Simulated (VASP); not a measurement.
# LaSe2 (P4/nmm) in VASP: settings compared, part 2 of 2

VASP 6.6.1. Earlier steps stand in the parts before.

## (4) Single point, LDA

The input, INCAR:

```
SYSTEM = LaSe2
PREC = Accurate
ENCUT = 520
EDIFF = 1E-7
ISMEAR = -1
SIGMA = 0.1
LREAL = .False.
LASPH = .True.
NELM = 60
ALGO = Normal
ISIF = 2
LWAVE = .False.
LCHARG = .True.
LELF = .True.
LVHAR = .True.
NBANDS = 32
```

The input, KPOINTS:

```
Automatic mesh
0
Gamma
  6 6 4
  0 0 0
```

The input, POSCAR:

```
LaSe2
1.0
    4.2250150000      0.0000000000      0.0000000000
    0.0000000000      4.2250150000      0.0000000000
    0.0000000000      0.0000000000      8.6948720000
La Se
2 4
Direct
    0.0000000000      0.5000000000      0.7247110000
    0.5000000000      0.0000000000      0.2752890000
    0.0000000000      0.5000000000      0.3656380000
    0.5000000000      0.0000000000      0.6343620000
    0.0000000000      0.0000000000      0.0000000000
    0.5000000000      0.5000000000      0.0000000000
```

Potentials or basis: VASP PAW LDA potentials, release 64 (La, Se).

The run is started by

```
$ cat potpaw_LDA.64/La/POTCAR potpaw_LDA.64/Se/POTCAR > POTCAR
$ mpirun -np 1 vasp_std > vasp.out
```

OUTCAR:

```text
SYSTEM = LaSe2
   PREC = Accurate
   ENCUT = 520
   EDIFF = 1E-7
   ISMEAR = -1
   LREAL = .False.
   LASPH = .True.
   NELM = 60
   ISIF = 2

 ion  position               nearest neighbor table
   1  0.000  0.500  0.725-   4 3.09   4 3.09   4 3.09   4 3.09   3 3.12   5 3.19   6 3.19   6 3.19
                             5 3.19
   2  0.500  0.000  0.275-   3 3.09   3 3.09   3 3.09   3 3.09   4 3.12   6 3.19   6 3.19   5 3.19
                             5 3.19
   3  0.000  0.500  0.366-   2 3.09   2 3.09   2 3.09   2 3.09   1 3.12
   4  0.500  0.000  0.634-   1 3.09   1 3.09   1 3.09   1 3.09   2 3.12
   5  0.000  0.000  0.000-   1 3.19   2 3.19   1 3.19   2 3.19
   6  0.500  0.500  0.000-   1 3.19   2 3.19   2 3.19   1 3.19

  LATTYP: Found a simple tetragonal cell.
 ALAT       =     4.2250150000
 C/A-ratio  =     2.0579505635

  Lattice vectors:

 A1 = (   4.2250150000,   0.0000000000,   0.0000000000)
 A2 = (   0.0000000000,   4.2250150000,   0.0000000000)
 A3 = (   0.0000000000,   0.0000000000,   8.6948720000)

Analysis of symmetry for initial positions (statically):
=====================================================================
 Subroutine PRICEL returns:
 Original cell was already a primitive cell.

 Routine SETGRP: Setting up the symmetry group for a
 simple tetragonal supercell.

 Subroutine GETGRP returns: Found 16 space group operations
 (whereof  8 operations were pure point group operations)
 out of a pool of 16 trial point group operations.

The static configuration has the point symmetry D_2d.
 The point group associated with its full space group is D_4h.

Analysis of symmetry for dynamics (positions and initial velocities):
=====================================================================
 Subroutine PRICEL returns:
 Original cell was already a primitive cell.

[... 130 lines left out ...]
   EFERMI =   0.00;   METHOD = LEGACY
   ISMEAR =    -1;   SIGMA  =   0.10  broadening in eV -4-tet -1-fermi 0-gaus
   EFERMI_NEDOS =   21; number of points for ismear=-14 and -15
   IALGO  =     38    algorithm
   IMIX   =      4    mixing-type and parameters
     AMIX     =   0.40;   BMIX     =  1.00
     AMIX_MAG =   1.60;   BMIX_MAG =  1.00
  volume/ion in A,a.u.               =      25.87       174.57
  Fermi-wavevector in a.u.,A,eV,Ry     =   1.091493  2.062622 16.209390  1.191357
  Thomas-Fermi vector in A             =   2.227739
   LORBIT       =      0    0 simple, 1 ext, 2 COOP (PROOUT), +10 PAW based schemes
   GGA     = CA    functional components
   LHFCALC =     F    Hartree Fock is set to
   AEXX    =    0.0000 exact exchange contribution
   IVDW    =     0    specifies the selected vdW correction
   LEPSILON=     F    determine dielectric tensor
   LRPA    =     F    only Hartree local field effects (RPA)
 non-spin polarized calculation
  energy-cutoff  :      520.00
  volume of cell :      155.21
 maximum number of plane-waves:      4208
 NGX is ok and might be reduce to    32
   NGX = 15   NGY = 15   NGZ = 33

 number of electron      45.9999990 magnetization

 Free energy of the ion-electron system (eV)
  ---------------------------------------------------
  ext. energy  EPLUGINS =         0.00000000
  ---------------------------------------------------
  free energy    TOTEN  =       -38.43550034 eV

  energy without entropy =      -38.40377419  energy(sigma->0) =      -38.41963726

 E-fermi :   6.2582     XC(G=0): -10.1728

 val. band max:        6.2201010630   @ k =   0.0000   0.0000   0.0000
 cond. band min:       6.4065857946   @ k =   0.0000   0.0000   0.2500
 fundamental gap:      0.1864847316
 Fermi energy:         6.2581842992

 k-point     1 :       0.0000    0.0000    0.0000
  band No.  band energies     occupation
      1     -26.2500      2.00000
      2     -26.2417      2.00000
      3     -10.5223      2.00000
      4     -10.0300      2.00000
      5      -9.9475      2.00000
      6      -9.9475      2.00000
[... 829 lines left out ...]
     31       8.3213      0.00000
     32       8.3348      0.00000

 [... further k-points ...]
[... 5 lines left out ...]
  --------------------------------------------------------------------------------------
  -------------------------------------------------------------------------------------
  Total       -4.4980748     -4.4980748     -4.5404931      0.0000000      0.0000000      0.0000000
  in kB      -46.4320172    -46.4320172    -46.8698857      0.0000000      0.0000000      0.0000000
  external PRESSURE =     -46.5779734 kB  Pullay stress =       0.0000000 kB

 VOLUME and BASIS-vectors are now :
 -----------------------------------------------------------------------------
  energy-cutoff  :      520.00
  volume of cell :      155.21
      direct lattice vectors                 reciprocal lattice vectors
     4.225015000  0.000000000  0.000000000     0.236685550  0.000000000  0.000000000
     0.000000000  4.225015000  0.000000000     0.000000000  0.236685550  0.000000000
     0.000000000  0.000000000  8.694872000     0.000000000  0.000000000  0.115010319

 POSITION                                       TOTAL-FORCE (eV/Angst)
 -----------------------------------------------------------------------------------
      0.00000      2.11251      6.30127        -0.000000      0.000000      0.017954
      2.11251      0.00000      2.39360         0.000000      0.000000     -0.017954
      0.00000      2.11251      3.17918        -0.000000      0.000000     -0.045814
      2.11251      0.00000      5.51570        -0.000000      0.000000      0.045814
      0.00000      0.00000      0.00000        -0.000000     -0.000000     -0.000000
      2.11251      2.11251      0.00000         0.000000      0.000000     -0.000000
 -----------------------------------------------------------------------------------
    total drift:                                0.000000     -0.000000      0.000000

  FREE ENERGIE OF THE ION-ELECTRON SYSTEM (eV)
  ---------------------------------------------------
  free  energy   TOTEN  =       -38.4355003396 eV

  energy  without entropy=      -38.4037741870  energy(sigma->0) =      -38.41963726
```

stdout:

```text
POSCAR found type information on POSCAR LaSe
 POSCAR found :  2 types and       6 ions
 scaLAPACK will be used
 LDA part: xc-table for (Slater(with rela. corr.)+CA(PZ))
 , standard interpolation
 POSCAR, INCAR and KPOINTS ok, starting setup
 FFT: planning ... GRIDC
 FFT: planning ... GRID_SOFT
 FFT: planning ... GRID
 WAVECAR not read
 entering main loop
```

Run time: 100 s. Hardware: 1 thread of Intel Xeon 6975P-C (Granite Rapids), shared host; peak memory 0.3 GiB.

Results:

| Item | Value |
| --- | --- |
| Free energy | -38.4355 eV |
| Pressure | -4.7 GPa |
| Largest force | 0.046 eV/Å |
| Band gap on the k mesh | zero (bands 23 and 24 overlap by 3.45 eV) |

Forces in eV/Å, atoms in the order of the input:
```
La   0.000  0.000  0.018
La   0.000  0.000 -0.018
Se   0.000  0.000 -0.046
Se   0.000  0.000  0.046
Se   0.000  0.000  0.000
Se   0.000  0.000  0.000
```

Levels at points of the mesh, in eV from the Fermi level:
| k point | band 21 | band 22 | band 23 | band 24 | band 25 | band 26 |
| --- | --- | --- | --- | --- | --- | --- |
| (0.00, 0.00, 0.00) | -1.26 | -0.50 | -0.04 | 0.85 | 0.85 | 1.48 |
| (0.50, 0.00, 0.00) | -2.28 | -2.28 | -1.76 | -1.76 | 1.76 | 1.76 |
| (0.50, 0.50, 0.00) | -1.67 | -1.67 | 1.69 | 1.69 | 1.71 | 1.71 |
| (0.00, 0.00, 0.50) | -1.21 | -1.21 | 0.45 | 0.87 | 0.87 | 0.92 |
| (0.50, 0.00, 0.50) | -2.13 | -2.13 | -1.21 | -1.21 | 1.76 | 1.76 |
| (0.50, 0.50, 0.50) | -1.67 | -1.67 | 1.69 | 1.69 | 1.78 | 1.78 |

Caveat: the cell stands under tension; spin-orbit coupling is left out, which moves the levels of the heavy elements.

## (5) Overview

```tsv
level	potentials or basis	gap on the mesh (eV)	pressure (GPa)	largest force (eV/Å)
BLYP	VASP PAW PBE potentials, release 64 (La, Se)	none	4.9	0.05
PBEsol	VASP PAW PBE potentials, release 64 (La, Se)	none	-3.0	0.04
LDA	VASP PAW LDA potentials, release 64 (La, Se)	none	-4.7	0.05
```

Alike in all rows: task single point; no spin polarisation; cell as given; k mesh 6 × 6 × 4; cutoff (eV) 520; smearing fermi-dirac 0.1 eV.

Caveats: spin-orbit coupling is left out, which moves the levels of the heavy elements; the PAW data sets were made with another functional, which shifts forces and pressure a little (at least some runs); the cell stands under tension (at least some runs); the cell stands under pressure (at least some runs).

Absolute energies hang on the potentials; compare differences alone.

The gap in the log of VASP goes by the Fermi energy; the results here count the filled bands.